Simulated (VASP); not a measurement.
# TaAl3 (I4/mmm) in VASP: a series of runs

The runs below take TaAl3 through single point, with r2SCAN.

Everything below comes from runs of VASP 6.6.1. Logs are shortened: lines on timing, memory, paths and dates and some standing lists are left out, and cuts for length are marked.

### 1 The cell of the first run

Symmetry: I4/mmm, No. 139, tetragonal system. The conventional cell has a = 3.836 Å, b = 3.836 Å, c = 8.505 Å, α = 90.00°, β = 90.00°, γ = 90.00°. Ta (site symmetry 4/mmm) has 12 Al at 2.71 to 2.86 Å within 3.6 Å. Within 3.6 Å of Al (site symmetry 4/mmm) lie 4 Ta at 2.71 Å and 8 Al at 2.86 Å. Al (site symmetry -4m2) has 8 Al at 2.71 to 2.86 Å and 4 Ta at 2.86 Å within 3.6 Å.

### 2 Single point, r2SCAN

File POSCAR:

```
TaAl3
1.0
   -1.9180301243      1.9180301243      4.2527080167
    1.9180301243     -1.9180301243      4.2527080167
    1.9180301243      1.9180301243     -4.2527080167
Ta Al
1 3
Direct
    0.5000000000      0.5000000000      0.0000000000
    0.0000000000      0.0000000000      0.0000000000
    0.7500000000      0.2500000000      0.5000000000
    0.2500000000      0.7500000000      0.5000000000
```

File INCAR.step1:

```
ALGO = Normal
EDIFF = 1E-4
ENCUT = 520
GGA = PE
ISMEAR = -1
LASPH = True
LCHARG = False
LREAL = False
LWAVE = True
NBANDS = 18
NELM = 100
PREC = Accurate
SIGMA = 0.1
```

File INCAR.step2:

```
ALGO = Normal
EDIFF = 1E-6
ENCUT = 520
ISIF = 2
ISMEAR = -1
ISTART = 1
LASPH = True
LCHARG = True
LELF = True
LMIXTAU = True
LREAL = False
LVHAR = True
LWAVE = False
METAGGA = R2SCAN
NBANDS = 18
NELM = 100
PREC = Accurate
SIGMA = 0.1
```

File KPOINTS:

```
k-points
0
Gamma
  9 9 9
```

Potentials or basis: VASP PAW PBE potentials, release 64 (Ta_pv, Al).

Launch:

```sh
> cat potpaw_PBE.64/Ta_pv/POTCAR potpaw_PBE.64/Al/POTCAR > POTCAR
> cp INCAR.step1 INCAR
> mpirun -np 1 vasp_std > vasp.out
> cp INCAR.step2 INCAR
> mpirun -np 1 vasp_std > vasp.out
```

OUTCAR:

```text
EDIFF = 1E-6
   ENCUT = 520
   ISIF = 2
   ISMEAR = -1
   ISTART = 1
   LASPH = True
   LREAL = False
   METAGGA = R2SCAN
   NELM = 100
   PREC = Accurate

 ion  position               nearest neighbor table
   1  0.500  0.500  0.000-   2 2.71   2 2.71   2 2.71   2 2.71   4 2.86   3 2.86   4 2.86   3 2.86
                             4 2.86   4 2.86   3 2.86   3 2.86
   2  0.000  0.000  0.000-   1 2.71   1 2.71   1 2.71   1 2.71   4 2.86   3 2.86   4 2.86   4 2.86
                             3 2.86   3 2.86   4 2.86   3 2.86
   3  0.750  0.250  0.500-   4 2.71   4 2.71   4 2.71   4 2.71   2 2.86   1 2.86   2 2.86   2 2.86
                             1 2.86   1 2.86   2 2.86   1 2.86
   4  0.250  0.750  0.500-   3 2.71   3 2.71   3 2.71   3 2.71   2 2.86   1 2.86   2 2.86   1 2.86
                             2 2.86   2 2.86   1 2.86   1 2.86

  LATTYP: Found a body centered tetragonal cell.
 ALAT       =     3.8360602486
 C/A-ratio  =     2.2172269157

  Lattice vectors:

 A1 = (  -1.9180301243,   1.9180301243,   4.2527080167)
 A2 = (   1.9180301243,  -1.9180301243,   4.2527080167)
 A3 = (   1.9180301243,   1.9180301243,  -4.2527080167)

Analysis of symmetry for initial positions (statically):
=====================================================================
 Subroutine PRICEL returns:
 Original cell was already a primitive cell.

 Routine SETGRP: Setting up the symmetry group for a
 body centered tetragonal supercell.

 Subroutine GETGRP returns: Found 16 space group operations
 (whereof 16 operations were pure point group operations)
 out of a pool of 16 trial point group operations.

The static configuration has the point symmetry D_4h.

Analysis of symmetry for dynamics (positions and initial velocities):
=====================================================================
 Subroutine PRICEL returns:
 Original cell was already a primitive cell.

 Routine SETGRP: Setting up the symmetry group for a
 body centered tetragonal supercell.

 Subroutine GETGRP returns: Found 16 space group operations
 (whereof 16 operations were pure point group operations)
 out of a pool of 16 trial point group operations.

The dynamic configuration has the point symmetry D_4h.

 Subroutine INISYM returns: Found 16 space group operations
 (whereof 16 operations are pure point group operations),
 and found     1 'primitive' translations

----------------------------------------------------------------------------------------

                                     Primitive cell

  volume of cell :      62.5801

  direct lattice vectors                    reciprocal lattice vectors
    -1.918030124  1.918030124  4.252708017     0.000000000  0.260684123  0.117572144
     1.918030124 -1.918030124  4.252708017     0.260684123  0.000000000  0.117572144
     1.918030124  1.918030124 -4.252708017     0.260684123  0.260684123  0.000000000

  length of vectors
     5.044125751  5.044125751  5.044125751     0.285971014  0.285971014  0.368663022

  position of ions in fractional coordinates (direct lattice)
     0.500000000  0.500000000  0.000000000
     0.000000000  0.000000000  0.000000000
     0.750000000  0.250000000  0.500000000
     0.250000000  0.750000000  0.500000000

  ion indices of the primitive-cell ions
   primitive index   ion index
                 1           1
                 2           2
                 3           3
                 4           4

----------------------------------------------------------------------------------------

 KPOINTS: k-points

Automatic generation of k-mesh.
 Grid dimensions read from file:
 generate k-points for:    9    9    9

 Generating k-lattice:

  Cartesian coordinates                     Fractional coordinates (reciprocal lattice)
     0.000000000  0.028964903  0.013063572     0.111111111 -0.000000000  0.000000000
     0.028964903  0.000000000  0.013063572    -0.000000000  0.111111111  0.000000000
     0.028964903  0.028964903  0.000000000     0.000000000  0.000000000  0.111111111

  Length of vectors
     0.031774557  0.031774557  0.040962558

  Shift w.r.t. Gamma in fractional coordinates (k-lattice)
     0.000000000  0.000000000  0.000000000

 Subroutine IBZKPT returns following result:
 ===========================================

 Found     75 irreducible k-points:

 Following reciprocal coordinates:
            Coordinates               Weight
  0.000000  0.000000  0.000000      1.000000
  0.111111 -0.000000  0.000000      8.000000
  0.222222  0.000000  0.000000      8.000000
  0.333333  0.000000  0.000000      8.000000
  0.444444  0.000000  0.000000      8.000000
  0.111111  0.111111  0.000000      8.000000
[... 16 lines left out ...]
 -0.333333  0.333333  0.000000      4.000000
  0.444444  0.444444  0.000000      8.000000
 [... further k-points ...]
   k-points           NKPTS =     75   k-points in BZ     NKDIM =     75   number of bands    NBANDS=     18
   number of dos      NEDOS =    301   number of ions     NIONS =      4
   total plane-waves  NPLWV =  64000
   dimension x,y,z NGX =    40 NGY =   40 NGZ =   40
   dimension x,y,z NGXF=    80 NGYF=   80 NGZF=   80
   ions per type =               1   3
   NGX,Y,Z   is equivalent  to a cutoff of  13.18, 13.18, 13.18 a.u.
   NGXF,Y,Z  is equivalent  to a cutoff of  26.37, 26.37, 26.37 a.u.
 SYSTEM =  unknown system
   PREC   = accura    normal or accurate (medium, high low for compatibility)
   ISTART =      1    job   : 0-new  1-cont  2-samecut
   ICHARG =      0    charge: 1-file 2-atom 10-const
   ISPIN  =      1    spin polarized calculation?
   LNONCOLLINEAR =      F non collinear calculations
   LSORBIT =      F    spin-orbit coupling
   LASPH  =      T    aspherical Exc in radial PAW
   ENCUT  =  520.0 eV  38.22 Ry    6.18 a.u.   9.38  9.38  9.38*2*pi/ulx,y,z
   NELM   =    100;   NELMIN=  2; NELMDL=  0     # of ELM steps
   EDIFF  = 0.1E-05   stopping-criterion for ELM
   LREAL  =      F    real-space projection
   EDIFFG = 0.1E-04   stopping-criterion for IOM
   NSW    =      0    number of steps for IOM
   IBRION =     -1    ionic relax: 0-MD 1-quasi-New 2-CG
   NFREE  =      0    steps in history (QN), initial steepest desc. (CG)
   ISIF   =      2    stress and relaxation
   ISYM   =      2    0-nonsym 1-usesym 2-fastsym
   POTIM  = 0.5000    time-step for ionic-motion
   TEBEG  =    0.0;   TEEND  =   0.0 temperature during run
   PSTRESS=    0.0 pullay stress
   NELECT =      20.0000    total number of electrons
   NUPDOWN=      -1.0000    fix difference up-down
   EMIN   =  10.00;   EMAX   =-10.00  energy-range for DOS
   EFERMI =   0.00;   METHOD = LEGACY
   ISMEAR =    -1;   SIGMA  =   0.10  broadening in eV -4-tet -1-fermi 0-gaus
   EFERMI_NEDOS =   21; number of points for ismear=-14 and -15
   IALGO  =     38    algorithm
   IMIX   =      4    mixing-type and parameters
     AMIX     =   0.40;   BMIX     =  1.00
     AMIX_MAG =   1.60;   BMIX_MAG =  1.00
  volume/ion in A,a.u.               =      15.65       105.58
  Fermi-wavevector in a.u.,A,eV,Ry     =   1.119282  2.115136 17.045260  1.252791
  Thomas-Fermi vector in A             =   2.255919
   LORBIT       =      0    0 simple, 1 ext, 2 COOP (PROOUT), +10 PAW based schemes
   METAGGA = R2SCAN    functional components
   LHFCALC =     F    Hartree Fock is set to
   AEXX    =    0.0000 exact exchange contribution
   IVDW    =     0    specifies the selected vdW correction
   LEPSILON=     F    determine dielectric tensor
   LRPA    =     F    only Hartree local field effects (RPA)
 non-spin polarized calculation
  energy-cutoff  :      520.00
  volume of cell :       62.58
 maximum number of plane-waves:      1703
 NGX is ok and might be reduce to    40
   NGX = 19   NGY = 19   NGZ = 19

 number of electron      20.0000000 magnetization

 Free energy of the ion-electron system (eV)
  ---------------------------------------------------
  ext. energy  EPLUGINS =         0.00000000
  ---------------------------------------------------
  free energy    TOTEN  =       -70.29052332 eV

  energy without entropy =      -70.27260177  energy(sigma->0) =      -70.28156254

 E-fermi :   8.1446     XC(G=0): -11.9823

 val. band max:        8.1100205805   @ k =  -0.4444  -0.4444   0.4444
 cond. band min:       8.2207345098   @ k =   0.0000   0.0000   0.0000
 fundamental gap:      0.1107139293
 Fermi energy:         8.1446109781

 k-point     1 :       0.0000    0.0000    0.0000
  band No.  band energies     occupation
      1     -27.3704      2.00000
      2     -27.3704      2.00000
      3     -27.1877      2.00000
      4      -3.5006      2.00000
      5       3.9690      2.00000
      6       4.8558      2.00000
[... 10 lines left out ...]
     17      13.3598      0.00000
     18      14.9607      0.00000

 k-point     2 :       0.1111   -0.0000    0.0000
  band No.  band energies     occupation
      1     -27.3768      2.00000
      2     -27.3699      2.00000
      3     -27.1874      2.00000
      4      -3.3212      2.00000
      5       3.6377      2.00000
      6       4.7346      2.00000
[... 10 lines left out ...]
     17      13.8785      0.00000
     18      15.2361      0.00000

 k-point     3 :       0.2222    0.0000    0.0000
  band No.  band energies     occupation
      1     -27.3929      2.00000
      2     -27.3688      2.00000
      3     -27.1867      2.00000
      4      -2.7926      2.00000
      5       2.9316      2.00000
      6       3.9862      2.00000
[... 10 lines left out ...]
     17      13.9890      0.00000
     18      14.8848      0.00000

 k-point     4 :       0.3333    0.0000    0.0000
  band No.  band energies     occupation
      1     -27.4112      2.00000
      2     -27.3676      2.00000
      3     -27.1859      2.00000
      4      -1.9444      2.00000
      5       1.8321      2.00000
      6       3.3275      2.00000
[... 375 lines left out ...]
      4      -0.1467      2.00000
      5       2.0912      2.00000
      6       2.9371      2.00000
[... 10 lines left out ...]
     17      15.5567      0.00000
     18      16.3473      0.00000

 k-point    23 :      -0.3333    0.3333    0.0000
  band No.  band energies     occupation
      1     -27.4076      2.00000
      2     -27.4050      2.00000
      3     -27.1819      2.00000
      4      -1.0089      2.00000
      5       3.0191      2.00000
      6       3.5333      2.00000
[... 10 lines left out ...]
     17      15.6633      0.00000
     18      17.0651      0.00000

 k-point    24 :       0.4444    0.4444    0.0000
  band No.  band energies     occupation
      1     -27.4168      2.00000
      2     -27.4154      2.00000
      3     -27.1803      2.00000
      4       0.9360      2.00000
      5       1.9572      2.00000
      6       2.3321      2.00000
[... 10 lines left out ...]
     17      15.9438      0.00000
     18      16.0482      0.00000

 [... further k-points ...]

------------------------ aborting loop because EDIFF is reached ----------------------------------------

  FORCE on cell =-STRESS in cart. coord.  units (eV):
  Direction    XX          YY          ZZ          XY          YZ          ZX
  --------------------------------------------------------------------------------------
  -------------------------------------------------------------------------------------
  Total       -0.0689584     -0.0689584     -0.0739874      0.0000000     -0.0000000      0.0000000
  in kB       -1.7654736     -1.7654736     -1.8942263      0.0000000     -0.0000000      0.0000000
  external PRESSURE =      -1.8083912 kB  Pullay stress =       0.0000000 kB

 VOLUME and BASIS-vectors are now :
 -----------------------------------------------------------------------------
  energy-cutoff  :      520.00
  volume of cell :       62.58
      direct lattice vectors                 reciprocal lattice vectors
    -1.918030124  1.918030124  4.252708017     0.000000000  0.260684123  0.117572144
     1.918030124 -1.918030124  4.252708017     0.260684123  0.000000000  0.117572144
     1.918030124  1.918030124 -4.252708017     0.260684123  0.260684123  0.000000000

 POSITION                                       TOTAL-FORCE (eV/Angst)
 -----------------------------------------------------------------------------------
      0.00000      0.00000      4.25271        -0.000000     -0.000000      0.000000
      0.00000      0.00000      0.00000        -0.000000     -0.000000      0.000000
     -0.00000      1.91803      2.12635         0.000000      0.000000     -0.000000
      1.91803     -0.00000      2.12635        -0.000000     -0.000000      0.000000
 -----------------------------------------------------------------------------------
    total drift:                               -0.000000     -0.000000      0.000000

  FREE ENERGIE OF THE ION-ELECTRON SYSTEM (eV)
  ---------------------------------------------------
  free  energy   TOTEN  =       -70.2905233152 eV

  energy  without entropy=      -70.2726017665  energy(sigma->0) =      -70.28156254
```

Wall time 3.5 min (1 thread of Intel Xeon 6975P-C (Granite Rapids), shared host); peak memory 0.31 GiB.

What came out:

```yaml
Free_energy: -70.2905 eV
Pressure: -0.2 GPa
Band_gap_on_the_k_mesh: zero (bands 10 and 11 overlap by 0.40 eV)
```

Caveat: the PAW data sets were made with another functional, which shifts forces and pressure a little; spin-orbit coupling is left out, which moves the levels of the heavy elements.

### 3 Single point, r2SCAN

This run uses another cell than the first one, of 14.71 Å³/atom.

File POSCAR:

```
TaAl3
1.0
   -1.8788756700      1.8788756700      4.1658937000
    1.8788756700     -1.8788756700      4.1658937000
    1.8788756700      1.8788756700     -4.1658937000
Ta Al
1 3
Direct
    0.5000000000      0.5000000000      0.0000000000
    0.0000000000      0.0000000000      0.0000000000
    0.7500000000      0.2500000000      0.5000000000
    0.2500000000      0.7500000000      0.5000000000
```

File INCAR.step1:

```
SYSTEM = TaAl3
  ALGO = Normal
  EDIFF = 1E-4
  ENCUT = 520
  GGA = PE
  ISMEAR = -1
  LASPH = .TRUE.
  LCHARG = .FALSE.
  LREAL = .FALSE.
  LWAVE = .TRUE.
  NBANDS = 18
  NELM = 60
  PREC = Accurate
  SIGMA = 0.1
```

File INCAR.step2:

```
SYSTEM = TaAl3
  ALGO = Normal
  EDIFF = 1E-6
  ENCUT = 520
  ISIF = 2
  ISMEAR = -1
  ISTART = 1
  LASPH = .TRUE.
  LCHARG = .FALSE.
  LMIXTAU = .TRUE.
  LREAL = .FALSE.
  LWAVE = .FALSE.
  METAGGA = R2SCAN
  NBANDS = 18
  NELM = 60
  PREC = Accurate
  SIGMA = 0.1
```

File KPOINTS:

```
k-points
0
G
  11 11 11
  0 0 0
```

Potentials or basis: VASP PAW PBE potentials, release 64 (Ta_pv, Al).

Launch:

```sh
> cat potpaw_PBE.64/Ta_pv/POTCAR potpaw_PBE.64/Al/POTCAR > POTCAR
> cp INCAR.step1 INCAR
> mpirun -np 1 vasp_std > vasp.out
> cp INCAR.step2 INCAR
> mpirun -np 1 vasp_std > vasp.out
```

Run time: 5.4 min. Hardware: 1 thread of Intel Xeon 6975P-C (Granite Rapids), shared host; peak memory 0.35 GiB.

The run converged. Its results:

```
Free energy            : -70.1828 eV
Pressure               : 9.8 GPa
Band gap on the k mesh : zero (bands 10 and 11 overlap by 0.40 eV)
```

Stress tensor (GPa, compression positive):
```
9.90 0.00 0.00
0.00 9.90 0.00
0.00 0.00 9.60
```

Levels at points of the mesh, in eV from the Fermi level:
| k point | band 6 | band 7 | band 8 | band 9 | band 10 | band 11 | band 12 | band 13 | band 14 | band 15 |
| --- | --- | --- | --- | --- | --- | --- | --- | --- | --- | --- |
| (0.00, 0.00, 0.00) | -3.37 | -3.20 | -2.56 | -2.56 | 0.10 | 1.42 | 1.42 | 1.94 | 2.48 | 5.14 |

Caveat: the cell stands under pressure; the PAW data sets were made with another functional, which shifts forces and pressure a little; spin-orbit coupling is left out, which moves the levels of the heavy elements.

### 4 Single point, r2SCAN

This run uses another cell than the first one, of 15.02 Å³/atom.

File POSCAR:

```
TaAl3
1.0
   -1.8921076200      1.8921076200      4.1952319400
    1.8921076200     -1.8921076200      4.1952319400
    1.8921076200      1.8921076200     -4.1952319400
Ta Al
1 3
Direct
    0.5000000000      0.5000000000      0.0000000000
    0.0000000000      0.0000000000      0.0000000000
    0.7500000000      0.2500000000      0.5000000000
    0.2500000000      0.7500000000      0.5000000000
```

File INCAR.step1:

```
ALGO = Normal
EDIFF = 1E-4
ENCUT = 520
GGA = PE
ISMEAR = -1
LASPH = True
LCHARG = False
LREAL = False
LWAVE = True
NBANDS = 18
NELM = 100
PREC = Accurate
SIGMA = 0.1
```

File INCAR.step2:

```
ALGO = Normal
EDIFF = 1E-6
ENCUT = 520
ISIF = 2
ISMEAR = -1
ISTART = 1
LASPH = True
LCHARG = False
LMIXTAU = True
LREAL = False
LWAVE = False
METAGGA = R2SCAN
NBANDS = 18
NELM = 100
PREC = Accurate
SIGMA = 0.1
```

File KPOINTS:

```
k-points
0
Gamma
  11 11 11
```

Launch:

```sh
> cat potpaw_PBE.64/Ta_pv/POTCAR potpaw_PBE.64/Al/POTCAR > POTCAR
> cp INCAR.step1 INCAR
> mpirun -np 1 vasp_std > vasp.out
> cp INCAR.step2 INCAR
> mpirun -np 1 vasp_std > vasp.out
```

Wall time 5.2 min (1 thread of Intel Xeon 6975P-C (Granite Rapids), shared host); peak memory 0.34 GiB.

The run converged. Its results:

```yaml
Free_energy: -70.2450 eV
Pressure: 6.1 GPa
Band_gap_on_the_k_mesh: zero (bands 10 and 11 overlap by 0.38 eV)
```

Stress tensor (GPa, compression positive):
```
6.21 0.00 0.00
0.00 6.21 0.00
0.00 0.00 6.01
```

Levels at points of the mesh, in eV from the Fermi level:
| k point | band 6 | band 7 | band 8 | band 9 | band 10 | band 11 | band 12 | band 13 | band 14 | band 15 |
| --- | --- | --- | --- | --- | --- | --- | --- | --- | --- | --- |
| (0.00, 0.00, 0.00) | -3.34 | -3.12 | -2.52 | -2.52 | 0.10 | 1.36 | 1.36 | 1.93 | 2.36 | 5.00 |

Caveat: the cell stands under pressure; the PAW data sets were made with another functional, which shifts forces and pressure a little; spin-orbit coupling is left out, which moves the levels of the heavy elements.

### 5 Single point, r2SCAN

This run uses another cell than the first one, of 15.33 Å³/atom.

File POSCAR:

```
TaAl3
1.0
   -1.9051570500      1.9051570500      4.2241654900
    1.9051570500     -1.9051570500      4.2241654900
    1.9051570500      1.9051570500     -4.2241654900
Ta Al
1 3
Direct
    0.5000000000      0.5000000000      0.0000000000
    0.0000000000      0.0000000000      0.0000000000
    0.7500000000      0.2500000000      0.5000000000
    0.2500000000      0.7500000000      0.5000000000
```

File INCAR.step1:

```
SYSTEM = TaAl3
PREC = Accurate ; ENCUT = 520
ISMEAR = -1 ; SIGMA = 0.1
LREAL = .FALSE. ; LASPH = .TRUE.
NELM = 80 ; NBANDS = 18
GGA = PE ; ALGO = Normal
EDIFF = 1E-4 ; LWAVE = .TRUE.
LCHARG = .FALSE.
```

File INCAR.step2:

```
SYSTEM = TaAl3
PREC = Accurate ; ENCUT = 520
EDIFF = 1E-7 ; ISMEAR = -1
SIGMA = 0.1 ; LREAL = .FALSE.
LASPH = .TRUE. ; NELM = 80
ALGO = Normal ; ISIF = 2
LWAVE = .FALSE. ; LCHARG = .FALSE.
METAGGA = R2SCAN ; LMIXTAU = .TRUE.
NBANDS = 18 ; ISTART = 1
```

File KPOINTS:

```
Automatic mesh
0
G
  11 11 11
  0 0 0
```

Launch:

```sh
> cat potpaw_PBE.64/Ta_pv/POTCAR potpaw_PBE.64/Al/POTCAR > POTCAR
> cp INCAR.step1 INCAR
> mpirun -np 1 vasp_std > vasp.out
> cp INCAR.step2 INCAR
> mpirun -np 1 vasp_std > vasp.out
```

Wall time 6 min (1 thread of Intel Xeon 6975P-C (Granite Rapids), shared host); peak memory 0.34 GiB.

Results (log left out):

```
Free energy            : -70.2799 eV
Pressure               : 2.8 GPa
Band gap on the k mesh : zero (bands 10 and 11 overlap by 0.37 eV)
```

Stress tensor (GPa, compression positive):
```
2.86 0.00 0.00
0.00 2.86 0.00
0.00 0.00 2.75
```

Levels at points of the mesh, in eV from the Fermi level:
| k point | band 6 | band 7 | band 8 | band 9 | band 10 | band 11 | band 12 | band 13 | band 14 | band 15 |
| --- | --- | --- | --- | --- | --- | --- | --- | --- | --- | --- |
| (0.00, 0.00, 0.00) | -3.31 | -3.05 | -2.48 | -2.48 | 0.09 | 1.31 | 1.31 | 1.92 | 2.23 | 4.87 |

Caveat: the PAW data sets were made with another functional, which shifts forces and pressure a little; spin-orbit coupling is left out, which moves the levels of the heavy elements.

[end of part 1 of 2]

The gap in the log of VASP goes by the Fermi energy; the results here count the filled bands.